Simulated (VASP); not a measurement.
# CuSiO3 (Pmma) in VASP: electric field gradients with PBEsol

Aim: the electric field gradients of CuSiO3 with PBEsol.

Program: VASP 6.6.1. These are calculated values, not measurements. Logs are shortened: lines on timing, memory, paths and dates and some standing lists are left out, and cuts for length are marked.

## 1. The cell of the first run

Symmetry: Pmma, No. 51, orthorhombic system. Conventional cell: a = 8.958 Å, b = 2.860 Å, c = 4.918 Å, α = 90.00°, β = 90.00°, γ = 90.00°. Si (site symmetry mm2) has 4 O at 1.64 to 1.67 Å within 2.2 Å. Cu (site symmetry 2/m) has 4 O at 1.93 Å within 2.6 Å. Within 2.2 Å of O (site symmetry m) lie 1 Si at 1.64 Å and 2 Cu at 1.93 Å. Within 2.2 Å of O (site symmetry mm2) lie 2 Si at 1.67 Å.

## 2. Electric field gradients, PBEsol, collinear spin

File INCAR:

```
  PREC = Accurate
  ENCUT = 520
  EDIFF = 1E-8
  ISMEAR = -1
  SIGMA = 0.02
  LREAL = F
  LASPH = T
  NELM = 200
  ALGO = Normal
  ISIF = 2
  LWAVE = F
  LCHARG = F
  ISPIN = 2
  MAGMOM = 0 0 1 1 0 0 0 0 0 0
  LORBIT = 11
  LMAXMIX = 4
  GGA = PS
  LEFG = T
  NBANDS = 48
  GGA_COMPAT = F
```

File KPOINTS:

```
Automatic mesh
0
Gamma
  3 8 5
```

File POSCAR:

```
CuSiO3
1.0
    8.9581390000      0.0000000000      0.0000000000
    0.0000000000      2.8602530000      0.0000000000
    0.0000000000      0.0000000000      4.9182360000
Si Cu O
2 2 6
Direct
    0.7500000000      0.5000000000      0.8778590000
    0.2500000000      0.5000000000      0.1221410000
    0.5000000000      0.0000000000      0.5000000000
    0.0000000000      0.0000000000      0.5000000000
    0.5972540000      0.5000000000      0.6956570000
    0.4027460000      0.5000000000      0.3043430000
    0.9027460000      0.5000000000      0.6956570000
    0.0972540000      0.5000000000      0.3043430000
    0.2500000000      0.0000000000      0.9452320000
    0.7500000000      0.0000000000      0.0547680000
```

Potentials or basis: VASP PAW PBE potentials, release 64 (Si, Cu, O).

Run with:

```console
> cat potpaw_PBE.64/Si/POTCAR potpaw_PBE.64/Cu/POTCAR potpaw_PBE.64/O/POTCAR > POTCAR
> mpirun -np 1 vasp_std > vasp.out
```

OUTCAR:

```text
PREC = Accurate
   ENCUT = 520
   EDIFF = 1E-8
   ISMEAR = -1
   LREAL = F
   LASPH = T
   NELM = 200
   ISIF = 2
   ISPIN = 2
   LORBIT = 11
   GGA = PS

 ion  position               nearest neighbor table
   1  0.750  0.500  0.878-   5 1.64   7 1.64  10 1.67  10 1.67
   2  0.250  0.500  0.122-   6 1.64   8 1.64   9 1.67   9 1.67
   3  0.500  0.000  0.500-   5 1.93   6 1.93   5 1.93   6 1.93
   4  0.000  0.000  0.500-   7 1.93   8 1.93   7 1.93   8 1.93
   5  0.597  0.500  0.696-   1 1.64   3 1.93   3 1.93
   6  0.403  0.500  0.304-   2 1.64   3 1.93   3 1.93
   7  0.903  0.500  0.696-   1 1.64   4 1.93   4 1.93
   8  0.097  0.500  0.304-   2 1.64   4 1.93   4 1.93
   9  0.250  0.000  0.945-   2 1.67   2 1.67
  10  0.750  0.000  0.055-   1 1.67   1 1.67

  LATTYP: Found a simple orthorhombic cell.
 ALAT       =     2.8602530000
 B/A-ratio  =     1.7195108265
 C/A-ratio  =     3.1319393774

  Lattice vectors:

 A1 = (   0.0000000000,   2.8602530000,   0.0000000000)
 A2 = (   0.0000000000,   0.0000000000,   4.9182360000)
 A3 = (   8.9581390000,   0.0000000000,   0.0000000000)

Analysis of symmetry for initial positions (statically):
=====================================================================
 Subroutine PRICEL returns:
 Original cell was already a primitive cell.

 Routine SETGRP: Setting up the symmetry group for a
 simple orthorhombic supercell.

 Subroutine GETGRP returns: Found  8 space group operations
 (whereof  4 operations were pure point group operations)
 out of a pool of  8 trial point group operations.

The static configuration has the point symmetry C_2h.
 The point group associated with its full space group is D_2h.

Analysis of symmetry for dynamics (positions and initial velocities):
=====================================================================
 Subroutine PRICEL returns:
 Original cell was already a primitive cell.

 Routine SETGRP: Setting up the symmetry group for a
 simple orthorhombic supercell.

 Subroutine GETGRP returns: Found  8 space group operations
 (whereof  4 operations were pure point group operations)
 out of a pool of  8 trial point group operations.

The dynamic configuration has the point symmetry C_2h.
 The point group associated with its full space group is D_2h.

Analysis of structural, dynamic, and magnetic symmetry:
=====================================================================
 Subroutine PRICEL returns:
 Original cell was already a primitive cell.

 Routine SETGRP: Setting up the symmetry group for a
 simple orthorhombic supercell.

 Subroutine GETGRP returns: Found  8 space group operations
 (whereof  4 operations were pure point group operations)
 out of a pool of  8 trial point group operations.

The overall configuration has the point symmetry C_2h.
 The point group associated with its full space group is D_2h.

 Subroutine INISYM returns: Found  8 space group operations
 (whereof  4 operations are pure point group operations),
 and found     1 'primitive' translations

----------------------------------------------------------------------------------------

                                     Primitive cell

  volume of cell :     126.0177

  direct lattice vectors                    reciprocal lattice vectors
     8.958139000  0.000000000  0.000000000     0.111630329  0.000000000  0.000000000
     0.000000000  2.860253000  0.000000000     0.000000000  0.349619422  0.000000000
     0.000000000  0.000000000  4.918236000     0.000000000  0.000000000  0.203324932

  length of vectors
     8.958139000  2.860253000  4.918236000     0.111630329  0.349619422  0.203324932

  position of ions in fractional coordinates (direct lattice)
     0.750000000  0.500000000  0.877859000
     0.250000000  0.500000000  0.122141000
     0.500000000  0.000000000  0.500000000
     0.000000000  0.000000000  0.500000000
     0.597254000  0.500000000  0.695657000
     0.402746000  0.500000000  0.304343000
     0.902746000  0.500000000  0.695657000
     0.097254000  0.500000000  0.304343000
     0.250000000  0.000000000  0.945232000
     0.750000000  0.000000000  0.054768000

  ion indices of the primitive-cell ions
   primitive index   ion index
                 1           1
                 2           2
                 3           3
                 4           4
                 5           5
                 6           6
                 7           7
                 8           8
                 9           9
                10          10

----------------------------------------------------------------------------------------

 KPOINTS: Automatic mesh

Automatic generation of k-mesh.
 Grid dimensions read from file:
 generate k-points for:    3    8    5

 Generating k-lattice:
[... 91 lines left out ...]
   LEPSILON=     F    determine dielectric tensor
   LRPA    =     F    only Hartree local field effects (RPA)
 spin polarized calculation
  energy-cutoff  :      520.00
  volume of cell :      126.02
 maximum number of plane-waves:      3406
 NGX is ok and might be reduce to    70
   NGX = 33   NGY = 11   NGZ = 19

 number of electron      66.0000004 magnetization       1.9999670

 Free energy of the ion-electron system (eV)
  ---------------------------------------------------
  ext. energy  EPLUGINS =         0.00000000
  ---------------------------------------------------
  free energy    TOTEN  =       -69.80890814 eV

  energy without entropy =      -69.80890191  energy(sigma->0) =      -69.80890503

 E-fermi :   3.2581     XC(G=0):  -9.9569

 val. band max:        3.1054112578   @ k =   0.0000   0.0000   0.0000
 cond. band min:       3.4217093198   @ k =   0.0000   0.2500   0.4000
 fundamental gap:      0.3162980620
 Fermi energy:         3.2580769883

 spin component 1

 k-point     1 :       0.0000    0.0000    0.0000
  band No.  band energies     occupation
      1     -17.7499      1.00000
      2     -17.5959      1.00000
      3     -16.0579      1.00000
      4     -15.8620      1.00000
      5     -15.5313      1.00000
      6     -15.4870      1.00000
[... 1141 lines left out ...]
     44      12.0747      0.00000
     45      13.6388      0.00000

 [... further k-points ...]

 spin component 2

 k-point     1 :       0.0000    0.0000    0.0000
  band No.  band energies     occupation
      1     -17.6498      1.00000
      2     -17.5121      1.00000
      3     -15.8145      1.00000
      4     -15.6878      1.00000
      5     -15.3365      1.00000
      6     -15.2352      1.00000
[... 1141 lines left out ...]
     44      12.1354      0.00000
     45      13.6887      0.00000

 [... further k-points ...]

 [bands above 45 left out]

------------------------ aborting loop because EDIFF is reached ----------------------------------------

  FORCE on cell =-STRESS in cart. coord.  units (eV):
  Direction    XX          YY          ZZ          XY          YZ          ZX
  --------------------------------------------------------------------------------------
  -------------------------------------------------------------------------------------
  Total       -2.1062171     -3.9161837     -2.2748498      0.0000000      0.0000000     -0.0000000
  in kB      -26.7782451    -49.7899883    -28.9222247      0.0000000      0.0000000     -0.0000000
  external PRESSURE =     -35.1634860 kB  Pullay stress =       0.0000000 kB

 VOLUME and BASIS-vectors are now :
 -----------------------------------------------------------------------------
  energy-cutoff  :      520.00
  volume of cell :      126.02
      direct lattice vectors                 reciprocal lattice vectors
     8.958139000  0.000000000  0.000000000     0.111630329  0.000000000  0.000000000
     0.000000000  2.860253000  0.000000000     0.000000000  0.349619422  0.000000000
     0.000000000  0.000000000  4.918236000     0.000000000  0.000000000  0.203324932

 POSITION                                       TOTAL-FORCE (eV/Angst)
 -----------------------------------------------------------------------------------
      6.71860      1.43013      4.31752        -0.000000     -0.000000      0.005999
      2.23953      1.43013      0.60072         0.000000      0.000000     -0.005999
      4.47907      0.00000      2.45912        -0.000000      0.000000      0.000000
      0.00000      0.00000      2.45912        -0.000000      0.000000      0.000000
      5.35028      1.43013      3.42141        -0.152877      0.000000     -0.196006
      3.60785      1.43013      1.49683         0.152877      0.000000      0.196006
      8.08692      1.43013      3.42141         0.152877      0.000000     -0.196006
      0.87121      1.43013      1.49683        -0.152877      0.000000      0.196006
      2.23953      0.00000      4.64887        -0.000000      0.000000      0.157509
      6.71860      0.00000      0.26936         0.000000      0.000000     -0.157509
 -----------------------------------------------------------------------------------
    total drift:                               -0.000000      0.000000      0.000000

  FREE ENERGIE OF THE ION-ELECTRON SYSTEM (eV)
  ---------------------------------------------------
  free  energy   TOTEN  =       -69.8089081444 eV

  energy  without entropy=      -69.8089019099  energy(sigma->0) =      -69.80890503

 Electric field gradients (V/A^2)
---------------------------------------------------------------------
 ion       V_xx      V_yy      V_zz      V_xy      V_xz      V_yz
---------------------------------------------------------------------
   1     -18.357    -2.584    20.941     0.000     0.000     0.000
   2     -18.357    -2.584    20.941    -0.000     0.000    -0.000
   3     -19.503    45.292   -25.789    -0.000    71.781     0.000
   4     -19.503    45.292   -25.789     0.000   -71.781     0.000
   5       4.537    15.672   -20.210     0.000    67.467    -0.000
   6       4.537    15.672   -20.210     0.000    67.467     0.000
   7       4.537    15.672   -20.210    -0.000   -67.467     0.000
   8       4.537    15.672   -20.210     0.000   -67.467     0.000
   9     -76.400    86.554   -10.154    -0.000     0.000     0.000
  10     -76.400    86.554   -10.154    -0.000     0.000     0.000
---------------------------------------------------------------------

 Electric field gradients after diagonalization (V/A^2)
 (convention: |V_zz| > |V_xx| > |V_yy|)
----------------------------------------------------------------------
 ion       V_xx      V_yy      V_zz     asymmetry (V_yy - V_xx)/ V_zz
----------------------------------------------------------------------
   1     -18.357    -2.584    20.941       0.753
   2     -18.357    -2.584    20.941       0.753
   3      49.203    45.292   -94.495       0.041
   4      49.203    45.292   -94.495       0.041
   5      60.756    15.672   -76.428       0.590
   6      60.756    15.672   -76.428       0.590
   7      60.756    15.672   -76.428       0.590
   8      60.756    15.672   -76.428       0.590
   9     -76.400   -10.154    86.554       0.765
  10     -76.400   -10.154    86.554       0.765
----------------------------------------------------------------------

           NMR quadrupolar parameters

 Cq : quadrupolar parameter    Cq=e*Q*V_zz/h
 eta: asymmetry parameters     (V_yy - V_xx)/ V_zz
 Q  : nuclear electric quadrupole moment in mb (millibarn)
----------------------------------------------------------------------
 ion       Cq(MHz)       eta       Q (mb)
----------------------------------------------------------------------
   1       0.051       0.753       1.000
   2       0.051       0.753       1.000
   3      -0.228       0.041       1.000
   4      -0.228       0.041       1.000
   5      -0.185       0.590       1.000
   6      -0.185       0.590       1.000
   7      -0.185       0.590       1.000
   8      -0.185       0.590       1.000
   9       0.209       0.765       1.000
  10       0.209       0.765       1.000
----------------------------------------------------------------------

 total charge

# of ion       s       p       d       tot
------------------------------------------
    1        0.655   0.963   0.000   1.618
    2        0.655   0.963   0.000   1.618
    3        0.370   0.393   9.089   9.852
    4        0.370   0.393   9.089   9.852
    5        1.545   3.548   0.000   5.093
    6        1.545   3.548   0.000   5.093
    7        1.545   3.548   0.000   5.093
    8        1.545   3.548   0.000   5.093
    9        1.550   3.592   0.000   5.142
   10        1.550   3.592   0.000   5.142
--------------------------------------------------
tot         11.330  24.089  18.178  53.597

 magnetization (x)

# of ion       s       p       d       tot
------------------------------------------
    1        0.003   0.009   0.000   0.011
    2        0.003   0.009   0.000   0.011
    3       -0.006  -0.003   0.641   0.632
    4       -0.006  -0.003   0.641   0.632
    5        0.014   0.129   0.000   0.143
    6        0.014   0.129   0.000   0.143
    7        0.014   0.129   0.000   0.143
    8        0.014   0.129   0.000   0.143
    9        0.001   0.024   0.000   0.024
   10        0.001   0.024   0.000   0.024
--------------------------------------------------
tot          0.049   0.575   1.282   1.906
```

Run time: 13 min. Hardware: 1 thread of Intel Xeon 8259CL, shared host; peak memory 0.46 GiB.

Results:

```
Free energy                                           : -69.8089 eV
Pressure                                              : -3.5 GPa
Largest force                                         : 0.249 eV/Å
Band gap on the k mesh                                : 0.32 eV (least direct gap 0.82 eV)
Net moment                                            : 2.00 μB per cell
Site moments                                          : Si +0.01; Cu +0.63; O +0.14, +0.02 (each value once) μB
Largest electric field gradient by atom               : Si +20.9; Cu -94.5; O -76.4, +86.6 (each value once) V/Å²
Valence electrons inside the program's atomic spheres : Si 1.62; Cu 9.85; O 5.09, 5.14 (each value once)
```

Forces in eV/Å, atoms in the order of the input:
```
Si   0.000  0.000  0.006
Si   0.000  0.000 -0.006
Cu   0.000  0.000  0.000
Cu   0.000  0.000  0.000
O   -0.153  0.000 -0.196
O    0.153  0.000  0.196
O    0.153  0.000 -0.196
O   -0.153  0.000  0.196
O    0.000  0.000  0.158
O    0.000  0.000 -0.158
```

Electric field gradients, principal values (V/Å²):
| atom | least | middle | greatest (by size) |
| --- | --- | --- | --- |
| 1 Si | -2.584 | -18.357 | 20.941 |
| 2 Si | -2.584 | -18.357 | 20.941 |
| 3 Cu | 45.292 | 49.203 | -94.495 |
| 4 Cu | 45.292 | 49.203 | -94.495 |
| 5 O | 15.672 | 60.756 | -76.428 |
| 6 O | 15.672 | 60.756 | -76.428 |
| 7 O | 15.672 | 60.756 | -76.428 |
| 8 O | 15.672 | 60.756 | -76.428 |
| 9 O | -10.154 | -76.400 | 86.554 |
| 10 O | -10.154 | -76.400 | 86.554 |

Caveat: the cell stands under tension; without QUAD_EFG the Cq values of the log hold for a quadrupole moment of 1 mb, not for the nuclei; the PAW data sets were made with another functional, which shifts forces and pressure a little; an odd mesh through Γ misses points on the zone boundary, where band edges can lie.
